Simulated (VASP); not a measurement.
# NaPt2 (Fd-3m) in VASP: further runs

NaPt2 is run at these levels: r2SCAN; tasks: single point.

Program: VASP 6.6.1. These are calculated values, not measurements. Logs are shortened: lines on timing, memory, paths and dates and some standing lists are left out, and cuts for length are marked.

**1. The cell of the first run**

The structure is cubic, space group Fd-3m (No. 227). The conventional cell has a = 7.405 Å, b = 7.405 Å, c = 7.405 Å, α = 90.00°, β = 90.00°, γ = 90.00°. Na (site symmetry -43m) has 12 Pt at 3.07 Å and 4 Na at 3.21 Å within 4.0 Å. Within 3.5 Å of Pt (site symmetry -3m) lie 6 Pt at 2.62 Å and 6 Na at 3.07 Å.

**2. Single point, r2SCAN**

File POSCAR:

```
NaPt2
1.0
    0.0000000000      3.7024145600      3.7024145600
    3.7024145600      0.0000000000      3.7024145600
    3.7024145600      3.7024145600      0.0000000000
Na Pt
2 4
Direct
    0.7500000000      0.7500000000      0.7500000000
    0.5000000000      0.5000000000      0.5000000000
    0.1250000000      0.1250000000      0.1250000000
    0.6250000000      0.1250000000      0.1250000000
    0.1250000000      0.1250000000      0.6250000000
    0.1250000000      0.6250000000      0.1250000000
```

File INCAR.step1:

```
ALGO = Normal
EDIFF = 1E-4
ENCUT = 520
GGA = PE
ISMEAR = -1
LASPH = True
LCHARG = False
LREAL = False
LWAVE = True
NBANDS = 36
NELM = 60
PREC = Accurate
SIGMA = 0.1
```

File INCAR.step2:

```
ALGO = Normal
EDIFF = 1E-6
ENCUT = 520
ISIF = 2
ISMEAR = -1
ISTART = 1
LASPH = True
LCHARG = False
LMIXTAU = True
LREAL = False
LWAVE = False
METAGGA = R2SCAN
NBANDS = 36
NELM = 60
PREC = Accurate
SIGMA = 0.1
```

File KPOINTS:

```
k-points
0
Gamma
  8 8 8
```

Potentials or basis: VASP PAW PBE potentials, release 64 (Na_pv, Pt).

Command:

```bash
cat potpaw_PBE.64/Na_pv/POTCAR potpaw_PBE.64/Pt/POTCAR > POTCAR
cp INCAR.step1 INCAR
mpirun -np 1 vasp_std > vasp.out
cp INCAR.step2 INCAR
mpirun -np 1 vasp_std > vasp.out
```

OUTCAR:

```text
EDIFF = 1E-6
   ENCUT = 520
   ISIF = 2
   ISMEAR = -1
   ISTART = 1
   LASPH = True
   LREAL = False
   METAGGA = R2SCAN
   NELM = 60
   PREC = Accurate

 ion  position               nearest neighbor table
   1  0.750  0.750  0.750-   3 3.07   3 3.07   6 3.07   3 3.07   4 3.07   6 3.07   4 3.07   4 3.07
                             5 3.07   5 3.07   5 3.07   6 3.07
   2  0.500  0.500  0.500-   3 3.07   3 3.07   6 3.07   5 3.07   4 3.07   5 3.07   3 3.07   4 3.07
                             6 3.07   4 3.07   5 3.07   6 3.07
   3  0.125  0.125  0.125-   4 2.62   5 2.62   6 2.62   5 2.62   6 2.62   4 2.62   2 3.07   1 3.07
                             2 3.07   1 3.07   2 3.07   1 3.07
   4  0.625  0.125  0.125-   3 2.62   5 2.62   6 2.62   3 2.62   5 2.62   6 2.62   1 3.07   2 3.07
                             1 3.07   2 3.07   1 3.07   2 3.07
   5  0.125  0.125  0.625-   3 2.62   3 2.62   4 2.62   6 2.62   6 2.62   4 2.62   1 3.07   2 3.07
                             2 3.07   1 3.07   2 3.07   1 3.07
   6  0.125  0.625  0.125-   3 2.62   5 2.62   3 2.62   4 2.62   5 2.62   4 2.62   1 3.07   1 3.07
                             2 3.07   1 3.07   2 3.07   2 3.07

  LATTYP: Found a face centered cubic cell.
 ALAT       =     7.4048291200

  Lattice vectors:

 A1 = (   0.0000000000,   3.7024145600,   3.7024145600)
 A2 = (   3.7024145600,   0.0000000000,   3.7024145600)
 A3 = (   3.7024145600,   3.7024145600,   0.0000000000)

Analysis of symmetry for initial positions (statically):
=====================================================================
 Subroutine PRICEL returns:
 Original cell was already a primitive cell.

 Routine SETGRP: Setting up the symmetry group for a
 face centered cubic supercell.

 Subroutine GETGRP returns: Found 48 space group operations
 (whereof 24 operations were pure point group operations)
 out of a pool of 48 trial point group operations.

The static configuration has the point symmetry T_d .
 The point group associated with its full space group is O_h .

Analysis of symmetry for dynamics (positions and initial velocities):
=====================================================================
 Subroutine PRICEL returns:
 Original cell was already a primitive cell.

 Routine SETGRP: Setting up the symmetry group for a
 face centered cubic supercell.

 Subroutine GETGRP returns: Found 48 space group operations
 (whereof 24 operations were pure point group operations)
 out of a pool of 48 trial point group operations.

The dynamic configuration has the point symmetry T_d .
 The point group associated with its full space group is O_h .

 Subroutine INISYM returns: Found 48 space group operations
 (whereof 24 operations are pure point group operations),
 and found     1 'primitive' translations

----------------------------------------------------------------------------------------

                                     Primitive cell

  volume of cell :     101.5045

  direct lattice vectors                    reciprocal lattice vectors
     0.000000000  3.702414560  3.702414560    -0.135047006  0.135047006  0.135047006
     3.702414560  0.000000000  3.702414560     0.135047006 -0.135047006  0.135047006
     3.702414560  3.702414560  0.000000000     0.135047006  0.135047006 -0.135047006

  length of vectors
     5.236004884  5.236004884  5.236004884     0.233908275  0.233908275  0.233908275

  position of ions in fractional coordinates (direct lattice)
     0.750000000  0.750000000  0.750000000
     0.500000000  0.500000000  0.500000000
     0.125000000  0.125000000  0.125000000
     0.625000000  0.125000000  0.125000000
     0.125000000  0.125000000  0.625000000
     0.125000000  0.625000000  0.125000000

  ion indices of the primitive-cell ions
   primitive index   ion index
                 1           1
                 2           2
                 3           3
                 4           4
                 5           5
                 6           6

----------------------------------------------------------------------------------------

 KPOINTS: k-points

Automatic generation of k-mesh.
 Grid dimensions read from file:
 generate k-points for:    8    8    8

 Generating k-lattice:

  Cartesian coordinates                     Fractional coordinates (reciprocal lattice)
    -0.016880876  0.016880876  0.016880876     0.125000000  0.000000000  0.000000000
     0.016880876 -0.016880876  0.016880876     0.000000000  0.125000000  0.000000000
     0.016880876  0.016880876 -0.016880876     0.000000000  0.000000000  0.125000000

  Length of vectors
     0.029238534  0.029238534  0.029238534

  Shift w.r.t. Gamma in fractional coordinates (k-lattice)
     0.000000000  0.000000000  0.000000000

 Subroutine IBZKPT returns following result:
 ===========================================

 Found     29 irreducible k-points:

 Following reciprocal coordinates:
            Coordinates               Weight
  0.000000  0.000000  0.000000      1.000000
  0.125000  0.000000  0.000000      8.000000
  0.250000  0.000000  0.000000      8.000000
  0.375000  0.000000  0.000000      8.000000
  0.500000  0.000000  0.000000      4.000000
  0.125000  0.125000  0.000000      6.000000
[... 16 lines left out ...]
  0.500000  0.250000  0.125000     48.000000
 -0.375000  0.250000  0.125000     24.000000
 [... further k-points ...]
   k-points           NKPTS =     29   k-points in BZ     NKDIM =     29   number of bands    NBANDS=     36
   number of dos      NEDOS =    301   number of ions     NIONS =      6
   total plane-waves  NPLWV =  64000
   dimension x,y,z NGX =    40 NGY =   40 NGZ =   40
   dimension x,y,z NGXF=    80 NGYF=   80 NGZF=   80
   ions per type =               2   4
   NGX,Y,Z   is equivalent  to a cutoff of  12.70, 12.70, 12.70 a.u.
   NGXF,Y,Z  is equivalent  to a cutoff of  25.40, 25.40, 25.40 a.u.
 SYSTEM =  unknown system
   PREC   = accura    normal or accurate (medium, high low for compatibility)
   ISTART =      1    job   : 0-new  1-cont  2-samecut
   ICHARG =      0    charge: 1-file 2-atom 10-const
   ISPIN  =      1    spin polarized calculation?
   LNONCOLLINEAR =      F non collinear calculations
   LSORBIT =      F    spin-orbit coupling
   LASPH  =      T    aspherical Exc in radial PAW
   ENCUT  =  520.0 eV  38.22 Ry    6.18 a.u.   9.74  9.74  9.74*2*pi/ulx,y,z
   NELM   =     60;   NELMIN=  2; NELMDL=  0     # of ELM steps
   EDIFF  = 0.1E-05   stopping-criterion for ELM
   LREAL  =      F    real-space projection
   EDIFFG = 0.1E-04   stopping-criterion for IOM
   NSW    =      0    number of steps for IOM
   IBRION =     -1    ionic relax: 0-MD 1-quasi-New 2-CG
   NFREE  =      0    steps in history (QN), initial steepest desc. (CG)
   ISIF   =      2    stress and relaxation
   ISYM   =      2    0-nonsym 1-usesym 2-fastsym
   POTIM  = 0.5000    time-step for ionic-motion
   TEBEG  =    0.0;   TEEND  =   0.0 temperature during run
   PSTRESS=    0.0 pullay stress
   NELECT =      54.0000    total number of electrons
   NUPDOWN=      -1.0000    fix difference up-down
   EMIN   =  10.00;   EMAX   =-10.00  energy-range for DOS
   EFERMI =   0.00;   METHOD = LEGACY
   ISMEAR =    -1;   SIGMA  =   0.10  broadening in eV -4-tet -1-fermi 0-gaus
   EFERMI_NEDOS =   21; number of points for ismear=-14 and -15
   IALGO  =     38    algorithm
   IMIX   =      4    mixing-type and parameters
     AMIX     =   0.40;   BMIX     =  1.00
     AMIX_MAG =   1.60;   BMIX_MAG =  1.00
  volume/ion in A,a.u.               =      16.92       114.16
  Fermi-wavevector in a.u.,A,eV,Ry     =   1.326512  2.506743 23.941259  1.759633
  Thomas-Fermi vector in A             =   2.455893
   LORBIT       =      0    0 simple, 1 ext, 2 COOP (PROOUT), +10 PAW based schemes
   METAGGA = R2SCAN    functional components
   LHFCALC =     F    Hartree Fock is set to
   AEXX    =    0.0000 exact exchange contribution
   IVDW    =     0    specifies the selected vdW correction
   LEPSILON=     F    determine dielectric tensor
   LRPA    =     F    only Hartree local field effects (RPA)
 non-spin polarized calculation
  energy-cutoff  :      520.00
  volume of cell :      101.50
 maximum number of plane-waves:      2764
   NGX = 19   NGY = 19   NGZ = 19

 number of electron      54.0000019 magnetization

 Free energy of the ion-electron system (eV)
  ---------------------------------------------------
  ext. energy  EPLUGINS =         0.00000000
  ---------------------------------------------------
  free energy    TOTEN  =      -215.73264995 eV

  energy without entropy =     -215.65226227  energy(sigma->0) =     -215.69245611

 E-fermi :   6.4769     XC(G=0): -12.2250

 val. band max:        6.4512435311   @ k =   0.5000   0.3750   0.1250
 cond. band min:       6.5352334892   @ k =   0.3750   0.2500   0.0000
 fundamental gap:      0.0839899582
 Fermi energy:         6.4769098661

 k-point     1 :       0.0000    0.0000    0.0000
  band No.  band energies     occupation
      1     -17.5330      2.00000
      2     -17.5325      2.00000
      3     -17.5325      2.00000
      4     -17.4890      2.00000
      5     -17.4885      2.00000
      6     -17.4885      2.00000
[... 28 lines left out ...]
     35      13.8761      0.00000
     36      13.8761      0.00000

 k-point     2 :       0.1250    0.0000    0.0000
  band No.  band energies     occupation
      1     -17.5336      2.00000
      2     -17.5331      2.00000
      3     -17.5322      2.00000
      4     -17.4894      2.00000
      5     -17.4883      2.00000
      6     -17.4879      2.00000
[... 28 lines left out ...]
     35      13.9789      0.00000
     36      14.6415      0.00000
[... 817 lines left out ...]
     35      15.5515      0.00000
     36      15.9409      0.00000

 k-point    24 :      -0.3750    0.2500    0.1250
  band No.  band energies     occupation
      1     -17.5436      2.00000
      2     -17.5387      2.00000
      3     -17.5234      2.00000
      4     -17.4988      2.00000
      5     -17.4825      2.00000
      6     -17.4796      2.00000
[... 28 lines left out ...]
     35      14.6760      0.00000
     36      16.3588      0.00000

 [... further k-points ...]

------------------------ aborting loop because EDIFF is reached ----------------------------------------

  FORCE on cell =-STRESS in cart. coord.  units (eV):
  Direction    XX          YY          ZZ          XY          YZ          ZX
  --------------------------------------------------------------------------------------
  -------------------------------------------------------------------------------------
  Total        4.1734453      4.1734453      4.1734453     -0.0000000     -0.0000000      0.0000000
  in kB       65.8749320     65.8749320     65.8749320     -0.0000000     -0.0000000      0.0000000
  external PRESSURE =      65.8749320 kB  Pullay stress =       0.0000000 kB

 VOLUME and BASIS-vectors are now :
 -----------------------------------------------------------------------------
  energy-cutoff  :      520.00
  volume of cell :      101.50
      direct lattice vectors                 reciprocal lattice vectors
     0.000000000  3.702414560  3.702414560    -0.135047006  0.135047006  0.135047006
     3.702414560  0.000000000  3.702414560     0.135047006 -0.135047006  0.135047006
     3.702414560  3.702414560  0.000000000     0.135047006  0.135047006 -0.135047006

 POSITION                                       TOTAL-FORCE (eV/Angst)
 -----------------------------------------------------------------------------------
      5.55362      5.55362      5.55362         0.000000      0.000000      0.000000
      3.70241      3.70241      3.70241        -0.000000     -0.000000     -0.000000
      0.92560      0.92560      0.92560        -0.000000     -0.000000     -0.000000
      0.92560      2.77681      2.77681        -0.000000     -0.000000     -0.000000
      2.77681      2.77681      0.92560        -0.000000     -0.000000     -0.000000
      2.77681      0.92560      2.77681        -0.000000     -0.000000     -0.000000
 -----------------------------------------------------------------------------------
    total drift:                                0.000000     -0.000000      0.000000

  FREE ENERGIE OF THE ION-ELECTRON SYSTEM (eV)
  ---------------------------------------------------
  free  energy   TOTEN  =      -215.7326499456 eV

  energy  without entropy=     -215.6522622689  energy(sigma->0) =     -215.69245611
```

Wall time 2.9 min (1 thread of Intel Xeon 6975P-C (Granite Rapids), shared host); peak memory 0.3 GiB.

What came out:

| Item | Value |
| --- | --- |
| Free energy | -215.7326 eV |
| Pressure | 6.6 GPa |
| Band gap on the k mesh | zero (bands 27 and 28 overlap by 2.49 eV) |

Levels at points of the mesh, in eV from the Fermi level:
| k point | band 23 | band 24 | band 25 | band 26 | band 27 | band 28 | band 29 | band 30 | band 31 | band 32 |
| --- | --- | --- | --- | --- | --- | --- | --- | --- | --- | --- |
| (0.00, 0.00, 0.00) | -0.75 | -0.75 | 1.53 | 1.67 | 1.67 | 1.67 | 2.35 | 2.35 | 2.35 | 4.81 |
| (0.50, 0.00, 0.00) | -1.08 | -1.08 | -1.05 | -0.76 | -0.76 | 1.67 | 2.37 | 3.64 | 3.64 | 5.40 |
| (0.50, 0.50, 0.00) | -2.21 | -2.21 | -1.05 | -1.05 | -0.82 | -0.82 | 2.83 | 2.83 | 3.52 | 3.52 |

Caveat: the cell stands under pressure; the PAW data sets were made with another functional, which shifts forces and pressure a little; spin-orbit coupling is left out, which moves the levels of the heavy elements.

(Part 1 of 2 ends here.)
